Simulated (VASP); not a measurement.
Nb4CuSi under changes of volume

One of the cells (16.763 Å³/atom); the others are scaled copies at fixed shape and fractional positions:

```
Nb Cu Si
1.0
     6.27249    0.00000    0.00000
     0.00000    6.27249    0.00000
     0.00000    0.00000    5.11286
Nb Cu Si
8 2 2
Direct
  0.84037 0.34366 0.00000
  0.15963 0.65634 0.00000
  0.65634 0.84037 0.00000
  0.34366 0.15963 0.00000
  0.15963 0.34366 0.50000
  0.84037 0.65634 0.50000
  0.34366 0.84037 0.50000
  0.65634 0.15963 0.50000
  0.00000 0.00000 0.75000
  0.00000 0.00000 0.25000
  0.50000 0.50000 0.75000
  0.50000 0.50000 0.25000
```

The cell comes from a database or a generator and needn't be the stable form of this composition.

| Quantity | Value |
| --- | --- |
| Program | VASP 6.6.1 |
| Functional | PBE |
| Potentials or basis | VASP PAW PBE potentials, release 64 (Nb_sv, Cu, Si) |
| Cutoff | 520 eV |
| k mesh | 5 × 5 × 5 |
| Occupations | fermi-dirac, width 0.05 eV |
| Spin | no spin polarisation |

| volume (Å³/atom) | energy over the lowest point (meV/atom) | pressure (GPa) | largest force (eV/Å) |
| --- | --- | --- | --- |
| 15.449 | 26.81 | 11.0 | 0.147 |
| 15.777 | 8.92 | 6.4 | 0.113 |
| 16.106 | 0.00 | 2.3 | 0.087 |
| 16.763 | 5.58 | -4.8 | 0.059 |
| 17.092 | ? | ? | ? |
| 17.421 | 37.42 | -10.6 | 0.064 |

Q: What does the run at 17.092 Å³/atom give?

A: Energy over the lowest point 18.55 meV/atom; pressure -7.8 GPa; largest force 0.058 eV/Å.

Worked out: A Birch-Murnaghan fit of order 3 (a polynomial in V^(-2/3)) to the other rows has its minimum at 16.30 Å³/atom with B0 = V·E''(V) = 183 GPa and B' = 4.3 at fixed shape and positions, which overstates the stiffness. It gives 18.56 meV/atom at 17.092 Å³/atom, against the run's 18.55, and -dE/dV = -7.8 GPa, against -7.8.

Energies are extrapolated to zero smearing.

Time and hardware: 6 timed runs behind this (PBE equation of state; inputs of 12 atoms) needed 6.1 to 7.3 min of wall time each (median 6.3 min), on one MPI rank of Intel Xeon Platinum 8488C (Sapphire Rapids). Launch command: `mpirun -np 1 vasp_std > vasp.out`. The hosts were shared with other jobs.
